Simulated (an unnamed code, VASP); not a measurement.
# BeS: VASP beside the unnamed code

Aim: how closely do two programs agree when they are given the same cell, functional and k mesh? The cell is taken from a series of VASP runs on this material, whose earlier steps may have relaxed, scaled or displaced it; both programs get it as it stands.

Main program and level: unnamed code; plane waves, with VASP 6.6.1 beside it; band structure at PBE, band structure at r2SCAN and dielectric response at LDA.

## (1) The starting structure

It takes space group F-43m (No. 216, cubic). Conventional cell: a = 4.870 Å, b = 4.870 Å, c = 4.870 Å, α = 90.00°, β = 90.00°, γ = 90.00°. Nearest to S lie 4 Be at 2.11 Å. Be has 4 S at 2.11 Å nearest. Farther neighbours and most contacts between anions are not listed.

## (2) the unnamed code: band structure, PBE

The unnamed code runs on its default PAW (the set named soft_2) files.

Levels along a path test the potential and the projectors away from the mesh points.

Input file input.yaml:

```yaml
crystal:
  lattice:
    - [0.0, 2.4351516489, 2.4351516489]
    - [2.4351516489, 0.0, 2.4351516489]
    - [2.4351516489, 2.4351516489, 0.0]
  atoms:
    - { symbol: S, position: [0.25, 0.25, 0.25] }
    - { symbol: Be, position: [0.0, 0.0, 0.0] }
hamiltonian:
  xc: pbe
  pseudopotentials: { kind: paw }
kpoints:
  mp_grid: { grid: [8, 8, 8] }
  band_path:
    path:
      - [0.0, 0.0, 0.0]
      - [0.16667, 0.0, 0.16667]
      - [0.33333, 0.0, 0.33333]
      - [0.5, 0.0, 0.5]
      - [0.5, 0.08333, 0.58333]
      - [0.5, 0.19444, 0.69444]
      - [0.5, 0.25, 0.75]
      - [0.45833, 0.29167, 0.75]
      - [0.40278, 0.34722, 0.75]
      - [0.375, 0.375, 0.75]
      - [0.20833, 0.20833, 0.41667]
      - [0.08333, 0.08333, 0.16667]
      - [0.0, 0.0, 0.0]
      - [0.22222, 0.22222, 0.22222]
      - [0.38889, 0.38889, 0.38889]
      - [0.51389, 0.47222, 0.51389]
      - [0.55556, 0.38889, 0.55556]
      - [0.61111, 0.27778, 0.61111]
      - [0.61111, 0.25, 0.63889]
      - [0.56944, 0.25, 0.68056]
      - [0.51389, 0.25, 0.73611]
      - [0.5, 0.27778, 0.72222]
      - [0.5, 0.38889, 0.61111]
      - [0.5, 0.47222, 0.52778]
      - [0.48611, 0.48611, 0.52778]
      - [0.43056, 0.43056, 0.63889]
      - [0.38889, 0.38889, 0.72222]
      - [0.59722, 0.19444, 0.59722]
      - [0.55556, 0.11111, 0.55556]
      - [0.5, 0.0, 0.5]
    npoints: 1
scf:
  occupations: { method: gaussian, width: 0.03 }
  n_extra_bands: 7
output:
  forces: true
  stress: true
  eigenvalues: true
```

The run is started by

```bash
> dft run input.yaml --threads 2 --pin off --max-ram 4608MiB --backend cpu --events-out ev --progress --plain --runs-dir out
```

Numbers of over 12 decimals in the logs are rounded to 6 here.

The log of the run:

```text
scf.n_extra_bands = 7 over 4 filled bands (N_el = 8.0): the run solves 11 bands
Engine: dft, aarch64-unknown-linux-gnu
Pseudopotentials: kind: paw
Pseudopotential: S, paw, valence charge 6, recommended cutoff 420 eV (normal), S.paw
Pseudopotential: Be, paw, valence charge 2, recommended cutoff 420 eV (normal), Be.paw
Functional definition: PBE
  parameter kappa = 0.804
  parameter beta = 0.066725
  exchange = pbe_x(kappa = kappa, mu = beta*pi^2/3)
  correlation = pbe_c(beta = beta)
Crystal: 2 atoms, lattice volume = 28.881 Å³
Basis set: ecut = 420 eV, 537 PW (Γ), exchange–correlation on 48×48×48 points (8 copies of the dense FFT grid, shifted against one another)
Bands: 11, of which v1, the nominal top of the filled ones, is band 4 counted from 1 (3 counted from 0)
Symmetry: 24 space group operations
Space group: F-43m (ITA 216), of the structure as read, at distance tolerance 3.1e-5 Å
k-points: 29 of 512 (time reversal used)
Non-local potential: S, projectors of the file, l = 0: 2, l = 1: 2, l = 2: 2
Non-local potential: Be, projectors of the file, l = 0: 2, l = 1: 2, l = 2: 1
PAW form: soft (Blöchl's): semilocal exchange-correlation on the pseudo side does not see the compensation charge
PAW one-centre angular grid: S, 110 points (default); XC on 64 Gauss nodes
PAW one-centre angular grid: Be, 110 points (default); XC on 64 Gauss nodes
Initial density: superposition of atomic densities (neutral atoms: chi_scale 0, normalization atom), corrected by the library's trained network
Initial wavefunctions: pseudopotential atomic-orbital guess
Functional: x = pbe(κ = 0.804, μ = 0.219515), c = pbe(β = 0.066725)
SCF iter   1: F=—  HF=-996.965615 eV  |F-HF|=—  |Δ(HF+E_count)|=         —  Δρ=6.88e-4  dr2=1.21e-4  ethr=1.77e-3  ⟨swp⟩=5.3  Hψ=2233  notcnv=0  defer=1
preconditioner: auto → none  [insulator: Δε(μ)=3.137 eV  Ē_g=15.531 eV  σ=0.030 eV  W_gap=1.00  n_scr=0 (ndim 8)  ℏωp=19.5 eV  f_vac=0.000  D(μ)=0.00/eV (n_scr^D=0)  ε∞_Penn≈2.6]
SCF iter   2: F=—  HF=-996.965282 eV  |F-HF|=—  |Δ(HF+E_count)|=   3.34e-4  Δρ=4.48e-4  dr2=5.23e-5  ethr=1.51e-6  ⟨swp⟩=2.5  Hψ=669  notcnv=0  defer=27
SCF iter   3: F=—  HF=-996.965324 eV  |F-HF|=—  |Δ(HF+E_count)|=   4.22e-5  Δρ=1.56e-4  dr2=3.01e-6  ethr=6.53e-7  ⟨swp⟩=2.0  Hψ=337  notcnv=0  defer=27
SCF iter   4: F=—  HF=-996.965351 eV  |F-HF|=—  |Δ(HF+E_count)|=   2.69e-5  Δρ=5.35e-5  dr2=7.10e-7  ethr=3.76e-8  ⟨swp⟩=2.5  Hψ=359  notcnv=0  defer=27
iter 5 did not close the SCF: its close was put off for the readings that it lacked (scf_convergence_deferred on its scf_iter line)
SCF iter   5: F=-996.965353 eV  HF=-996.965353 eV  |F-HF|=8.50e-9  |Δ(HF+E_count)|=   1.87e-6  Δρ=4.26e-6  dr2=2.88e-9  ethr=8.88e-9  ⟨swp⟩=2.6  Hψ=367  notcnv=0  defer=27
SCF iter   6: F=-996.965353 eV  HF=-996.965353 eV  |F-HF|=3.90e-11  |Δ(HF+E_count)|=   1.05e-8  Δρ=5.99e-7  dr2=1.02e-10  ethr=3.60e-11  ⟨swp⟩=4.9  Hψ=1389  notcnv=0
SCF 1 converged in 6 iterations: F = -996.965353 eV  dr2 = 1.02e-10
  greatest PAW one-centre occupation: 0.849 electrons in one spin orbital (limit 2), on the S atom at site 0 (counted from 0), in its partial waves of l = 0
NSCF: frozen V_eff on 30 k-points
SCF converged after 6 iterations
Free energy (F): -996.965353 eV
Harris-Foulkes:  -996.965353 eV  (|F-HF|=3.90e-11)
Internal energy: -996.965353 eV  (E = F + TS)
E sigma→0 (E₀):  -996.965353 eV
Fermi energy:    6.765258 eV
--- Per-component energies (eV) ---
  E_band       = 0.694360
  E_kinetic    = 127.962469
  E_local      = -117.052394  (includes V_loc(G=0)·N_el)
  E_nonlocal   = 32.736081
  E_hartree    = 36.055601
  E_xc         = -117.176131
  E_vxc        = -108.658691  (∫ρ·V_xc dr)
  E_paw        = -659.924648  (= ΣΔE_a)
  E_vpaw       = -6.404224  (= ΣTr[D̂ρ^β])
  E_aug_tail   = 0.000001  (compensation charges beyond the density's cutoff)
  E_ewald      = -299.566332
  E_smearing   = -0.000000  (= −TS)
  E_closure    = 0.000000  (closes the sum)
  Σ components = -996.965353   (vs F -996.965353, Δ=0.00e0)
--- Forces (eV/Å), atoms counted from 1 ---
  atom   1  S      0.00000000    -0.00000000     0.00000000
  atom   2  Be     0.00000000     0.00000000     0.00000000
  max |Σ_I F_I| component: 3.13e-16 eV/Å
--- Stress (GPa, compression-positive) ---
        0.335991      -0.000000      -0.000000
       -0.000000       0.335991       0.000000
       -0.000000       0.000000       0.335991
  P = ⅓ Tr σ = 0.3360 GPa (3.360 kbar)
--- Band table (eV; the first three rows and the last of 29) ---
  k-point 0: bands = [-8.4114, 5.1966, 5.1966, 5.1966, 10.8534, 10.8534, 10.8534, 10.9783, ... 3 higher]
  k-point 1: bands = [-8.2371, 4.0106, 5.0014, 5.0014, 10.7622, 11.2026, 11.2026, 12.2678, ... 3 higher]
  k-point 2: bands = [-7.7577, 1.9342, 4.6108, 4.6108, 10.7031, 11.7396, 11.7396, 14.3657, ... 3 higher]
  k-point 28: bands = [-6.2526, 0.9913, 1.3953, 1.9114, 11.6457, 13.2618, 13.5787, 13.9497, ... 3 higher]
```

Run time: 0.89 s. Hardware: 2 threads of Arm Neoverse V1, shared host; peak memory 0.26 GiB; 1.6 s of CPU time.

Reading the cycles: dr2 is the Hartree energy of the density residual (eV), the measure of convergence; HF is the Harris–Foulkes estimate of the energy, which meets the free energy F at convergence.

## (3) VASP: band structure, PBE

The same cell, functional, mesh and smearing now go to VASP, with its own data sets and cutoff.

Lines of VASP's logs that name or quote its potential files are left out.

Input file INCAR:

```
SYSTEM = BeS
PREC = Accurate
ENCUT = 350
EDIFF = 1E-06
NELM = 100
ISMEAR = 0
SIGMA = 0.03
LREAL = .FALSE.
ALGO = Normal
GGA = PE
NBANDS = 16
LORBIT = 11
LWAVE = .FALSE.
LCHARG = .FALSE.
KPAR = 4
LASPH = .TRUE.
```

Input file POSCAR:

```
BeS
1.0
    0.0000000000      2.4351516489      2.4351516489
    2.4351516489      0.0000000000      2.4351516489
    2.4351516489      2.4351516489      0.0000000000
S Be
1 1
Direct
    0.2500000000      0.2500000000      0.2500000000
    0.0000000000      0.0000000000      0.0000000000
```

Input file KPOINTS:

```
Automatic mesh
0
Gamma
8 8 8
0 0 0
```

Input file KPOINTS_OPT:

```
Line mode
10
Line-mode
Reciprocal
  0.00000000   0.00000000   0.00000000 GAMMA
  0.50000000   0.00000000   0.50000000 X

  0.50000000   0.00000000   0.50000000 X
  0.50000000   0.25000000   0.75000000 W

  0.50000000   0.25000000   0.75000000 W
  0.37500000   0.37500000   0.75000000 K

  0.37500000   0.37500000   0.75000000 K
  0.00000000   0.00000000   0.00000000 GAMMA

  0.00000000   0.00000000   0.00000000 GAMMA
  0.50000000   0.50000000   0.50000000 L

  0.50000000   0.50000000   0.50000000 L
  0.62500000   0.25000000   0.62500000 U

  0.62500000   0.25000000   0.62500000 U
  0.50000000   0.25000000   0.75000000 W

  0.50000000   0.25000000   0.75000000 W
  0.50000000   0.50000000   0.50000000 L

  0.50000000   0.50000000   0.50000000 L
  0.37500000   0.37500000   0.75000000 K

  0.62500000   0.25000000   0.62500000 U
  0.50000000   0.00000000   0.50000000 X
```

The projector-augmented-wave data sets are S and Be (PBE family, release 64).

The run is started by

```bash
> mpirun -np 4 vasp_std
```

The log of the run:

```text
[banner, memory and clock lines left out]
running    4 mpi-ranks, on    1 nodes
 distrk:  each k-point on    1 cores,    4 groups
 distr:  one band on    1 cores,    1 groups

 POSCAR found type information on POSCAR S Be
 POSCAR found :  2 types and       2 ions
 LDA part: xc-table for (Slater+PW92), standard interpolation
 POSCAR, INCAR and KPOINTS ok, starting setup
 FFT: planning ... GRIDC
 FFT: planning ... GRID_SOFT
 FFT: planning ... GRID
 WAVECAR not read
 entering main loop
       N       E                     dE             d eps       ncg     rms          rms(c)
DAV:   1     0.132533236429E+02    0.13253E+02   -0.28767E+03   944   0.313E+02
DAV:   2    -0.951708141343E+01   -0.22770E+02   -0.22040E+02  1280   0.809E+01
DAV:   3    -0.101770583242E+02   -0.65998E+00   -0.65953E+00  1112   0.127E+01
DAV:   4    -0.101794555096E+02   -0.23972E-02   -0.23971E-02  1224   0.902E-01
DAV:   5    -0.101794702217E+02   -0.14712E-04   -0.14712E-04  1128   0.646E-02    0.555E+00
DAV:   6    -0.100480093682E+02    0.13146E+00   -0.90456E-02  1208   0.112E+00    0.377E+00
DAV:   7    -0.100093370436E+02    0.38672E-01   -0.94632E-02  1216   0.124E+00    0.993E-01
DAV:   8    -0.100106028688E+02   -0.12658E-02   -0.64406E-03  1032   0.305E-01    0.168E-01
DAV:   9    -0.100107251634E+02   -0.12229E-03   -0.48275E-04  1216   0.105E-01    0.468E-02
DAV:  10    -0.100107466265E+02   -0.21463E-04   -0.40002E-05  1160   0.242E-02    0.124E-02
DAV:  11    -0.100107586265E+02   -0.12000E-04   -0.19233E-05  1064   0.182E-02    0.100E-02
DAV:  12    -0.100107589224E+02   -0.29589E-06   -0.28539E-07  1184   0.278E-03
   1 F= -.10010759E+02 E0= -.10010759E+02  d E =-.141385E-34
 Start KPOINTS_OPT (optional k-point list driver)
k-point batch [1-29\100]
       N       E                     dE             ncg
DAV:   1     0.401364261177E+03   -0.68401E+04      936
DAV:   2    -0.252054075851E+03   -0.65342E+03     1256
DAV:   3    -0.272568694042E+03   -0.20515E+02     1176
DAV:   4    -0.272645881665E+03   -0.77188E-01     1200
DAV:   5    -0.272646347675E+03   -0.46601E-03     1160
DAV:   6    -0.272646351461E+03   -0.37860E-05     1232
DAV:   7    -0.272646351496E+03   -0.35189E-07      984
[...]
k-point batch [88-100\100]
       N       E                     dE             ncg
DAV:   1     0.414685989891E+04   -0.34962E+04      416
DAV:   2     0.386276704305E+04   -0.28409E+03      576
DAV:   3     0.385469673552E+04   -0.80703E+01      512
DAV:   4     0.385466369381E+04   -0.33042E-01      544
DAV:   5     0.385466347278E+04   -0.22102E-03      528
DAV:   6     0.385466347086E+04   -0.19235E-05      536
DAV:   7     0.385466347084E+04   -0.18457E-07      488
```

From OUTCAR (step 3):

```text
ion  position               nearest neighbor table
   1  0.250  0.250  0.250-   2 2.11   2 2.11   2 2.11   2 2.11
   2  0.000  0.000  0.000-   1 2.11   1 2.11   1 2.11   1 2.11

  LATTYP: Found a face centered cubic cell.
 ALAT       =     4.8703032978

 Subroutine GETGRP returns: Found 24 space group operations
 (whereof 24 operations were pure point group operations)

The static configuration has the point symmetry T_d .

 Found     29 irreducible k-points:

   k-points           NKPTS =     29   k-points in BZ     NKDIM =     29   number of bands    NBANDS=     16

   dimension x,y,z NGX =    24 NGY =   24 NGZ =   24
   dimension x,y,z NGXF=    48 NGYF=   48 NGZF=   48

   ENCUT  =  350.0 eV  25.72 Ry    5.07 a.u.   5.25  5.25  5.25*2*pi/ulx,y,z

   NELECT =       8.0000    total number of electrons

 k-points in reciprocal lattice and weights: Automatic mesh
   0.00000000  0.00000000  0.00000000       0.002
   0.12500000  0.00000000  0.00000000       0.016
   0.25000000  0.00000000  0.00000000       0.016
   0.37500000  0.00000000  0.00000000       0.016
   0.50000000  0.00000000  0.00000000       0.008
   0.12500000  0.12500000  0.00000000       0.012
   0.25000000  0.12500000  0.00000000       0.047
   0.37500000  0.12500000  0.00000000       0.047
   0.50000000  0.12500000  0.00000000       0.047
[...]
-0.37500000  0.50000000  0.12500000       0.023
  -0.25000000  0.50000000  0.25000000       0.012

 average (electrostatic) potential at core
       1 -86.2861       2 -34.5758

 E-fermi :   4.3002

 k-point     1 :       0.0000    0.0000    0.0000
  band No.  band energies     occupation
      1      -9.5627      2.00000
      2       4.0474      2.00000
      3       4.0474      2.00000
      4       4.0474      2.00000
      5       9.7241      0.00000
      6       9.7241      0.00000
      7       9.7241      0.00000
      8       9.8260      0.00000
      9      16.8423      0.00000
    ...

 k-point     2 :       0.1250    0.0000    0.0000
  band No.  band energies     occupation
      1      -9.3883      2.00000
      2       2.8605      2.00000
      3       3.8520      2.00000
      4       3.8520      2.00000
      5       9.6253      0.00000
      6      10.0741      0.00000
      7      10.0741      0.00000
      8      11.1253      0.00000
      9      16.1591      0.00000
    ...

 k-point     3 :       0.2500    0.0000    0.0000
  band No.  band energies     occupation
      1      -8.9086      2.00000
      2       0.7834      2.00000
      3       3.4614      2.00000
      4       3.4614      2.00000
      5       9.5664      0.00000
      6      10.6138      0.00000
      7      10.6138      0.00000
      8      13.2259      0.00000
      9      15.9203      0.00000
    ...

  Total        0.0693321      0.0693321      0.0693321      0.0000000      0.0000000      0.0000000
  in kB        3.8462432      3.8462432      3.8462432      0.0000000      0.0000000      0.0000000
  external PRESSURE =       3.8462432 kB  Pullay stress =       0.0000000 kB

  energy-cutoff  :      350.00
  volume of cell :       28.88
      direct lattice vectors                 reciprocal lattice vectors
     0.000000000  2.435151649  2.435151649    -0.205326022  0.205326022  0.205326022
     2.435151649  0.000000000  2.435151649     0.205326022 -0.205326022  0.205326022
     2.435151649  2.435151649  0.000000000     0.205326022  0.205326022 -0.205326022

 POSITION                                       TOTAL-FORCE (eV/Angst)
 -----------------------------------------------------------------------------------
      1.21758      1.21758      1.21758        -0.000000     -0.000000     -0.000000
      0.00000      0.00000      0.00000         0.000000      0.000000      0.000000
 -----------------------------------------------------------------------------------
    total drift:                                0.000000      0.000000      0.000000

  FREE ENERGIE OF THE ION-ELECTRON SYSTEM (eV)
  ---------------------------------------------------
  free  energy   TOTEN  =       -10.0107589224 eV

  energy  without entropy=      -10.0107589224  energy(sigma->0) =      -10.01075892

 total charge
# of ion       s       p       d       tot
------------------------------------------
    1        1.305   2.524   0.000   3.829
    2        0.384   0.639   0.000   1.023
--------------------------------------------------
tot          1.690   3.163   0.000   4.853

[... 3 further parts left out ...]
```

The run ends at a pressure of 0.38 GPa.

## (4) Comparison

Known differences besides the potentials themselves: the cutoff is 420 eV in the unnamed code and 350 eV in VASP. Total energies have different zeros and are not compared.

Compared:

| quantity | unnamed code | VASP | difference |
| --- | --- | --- | --- |
| pressure (GPa) | 0.34 | 0.38 | -0.05 |
| gap over the path points (eV) | 3.137 | 3.138 | -0.001 |

Levels at points of the path, from each program's valence-band top (eV; 3 filled, then empty):

| k (reciprocal lattice) | unnamed code | VASP |
| --- | --- | --- |
| 0.000 0.000 0.000 | 0.00 0.00 0.00 5.66 5.66 5.66 | 0.00 0.00 0.00 5.68 5.68 5.68 |
| 0.167 0.000 0.167 | -1.52 -0.91 -0.91 4.98 7.18 7.20 | -1.52 -0.91 -0.91 5.00 7.19 7.23 |
| 0.333 0.000 0.333 | -3.81 -2.13 -2.13 3.85 5.62 10.23 | -3.81 -2.13 -2.13 3.86 5.63 10.28 |
| 0.500 0.000 0.500 | -4.96 -2.60 -2.60 3.14 4.91 12.63 | -4.96 -2.60 -2.60 3.14 4.93 12.68 |
| 0.500 0.083 0.583 | -4.85 -2.83 -2.79 3.71 5.39 11.91 | -4.85 -2.83 -2.79 3.71 5.41 11.95 |
| 0.500 0.194 0.694 | -4.41 -3.55 -3.22 5.70 7.16 9.24 | -4.41 -3.56 -3.22 5.71 7.20 9.26 |
| 0.500 0.250 0.750 | -4.21 -3.80 -3.29 6.45 8.06 8.38 | -4.21 -3.80 -3.29 6.46 8.11 8.40 |
| 0.458 0.292 0.750 | -4.33 -3.86 -2.96 5.80 7.66 8.99 | -4.33 -3.86 -2.96 5.81 7.70 9.01 |
| 0.403 0.347 0.750 | -4.48 -4.01 -2.27 4.57 7.49 10.15 | -4.48 -4.01 -2.27 4.57 7.52 10.19 |
| 0.375 0.375 0.750 | -4.50 -4.03 -2.15 4.37 7.47 10.46 | -4.50 -4.03 -2.16 4.38 7.50 10.50 |

Among the levels compared at these points, filled levels agree within 2 meV and empty ones within 53 meV. The unnamed code's pressure holds a Pulay correction of 0.01 GPa; VASP's holds none.

## (5) What the set-up changes

Further runs change the set-up of one program: the unnamed code's method, potentials or start, or VASP's data sets, cutoff or form of LDA. The table gives the unnamed code less VASP for each quantity, since a change that brings one quantity closer may part another.

| run | pressure (GPa) | gap over the path points (eV) |
| --- | --- | --- |
| as above | -0.049 | -7.0e-4 |
| unnamed code's all-electron LAPW method | -0.070 | 4.0e-4 |

The further unnamed-code run took 3.4 s on 2 threads of Arm Neoverse V1, shared host.

## (6) the unnamed code: band structure, r2SCAN

The same path points are solved in both programs, so levels can be compared one by one.

The cell is taken from a series of VASP runs on this material, whose earlier steps may have relaxed, scaled or displaced it; both programs get it as it stands.

Changes to input.yaml since step 2:

```diff
@@ -9,3 +9,3 @@
 hamiltonian:
-  xc: pbe
+  xc: r2scan
   pseudopotentials: { kind: paw }
@@ -53 +53,5 @@
   eigenvalues: true
+  write_density: true
+  write_potential: true
+  elf: true
+  volumetric_format: npy
```

The run is started by

```bash
> dft run input.yaml --threads 2 --pin off --max-ram 4608MiB --backend cpu --events-out ev --progress --plain --runs-dir out
```

The log of the run:

```text
[...]
Crystal: 2 atoms, lattice volume = 28.881 Å³
Basis set: ecut = 500 eV, 725 PW (Γ), exchange–correlation on 108×108×108 points (64 copies of the dense FFT grid, shifted against one another)
Bands: 11, of which v1, the nominal top of the filled ones, is band 4 counted from 1 (3 counted from 0)
Symmetry: 24 space group operations
[...]
--- Band table (eV; the first three rows and the last of 29) ---
  k-point 0: bands = [-9.2268, 4.9868, 4.9868, 4.9868, 11.2217, 11.2217, 11.2217, 11.5588, ... 3 higher]
  k-point 1: bands = [-9.0444, 3.7882, 4.7894, 4.7894, 11.1949, 11.5857, 11.5857, 12.7977, ... 3 higher]
  k-point 2: bands = [-8.5433, 1.6458, 4.3904, 4.3904, 11.1226, 12.1366, 12.1366, 14.9720, ... 3 higher]
  k-point 28: bands = [-6.9700, 0.6301, 1.0751, 1.6369, 11.9275, 13.6663, 14.1818, 14.4005, ... 3 higher]
[key lines of the parts left out:]
SCF converged after 6 iterations
Free energy (F): -1001.596134 eV
Fermi energy:    6.782616 eV
P = ⅓ Tr σ = -0.1004 GPa (-1.004 kbar)
```

Run time: 2.3 s. Hardware: 2 threads; peak memory 0.36 GiB.

(Part 1 of 2 ends here.)

[Lines on the potential files, build, host, timing and source positions are cut from VASP's logs without a mark.]

[Logs are printed without paths, hosts, clocks, repeated set-up lines and the standing remarks that a program may print on its own settings, such as how far it seeks lower states.]

[Hosts, paths, dates, database ids (printed as entryN), source tags and the programs' standing remarks are cut or masked in the printed files.]
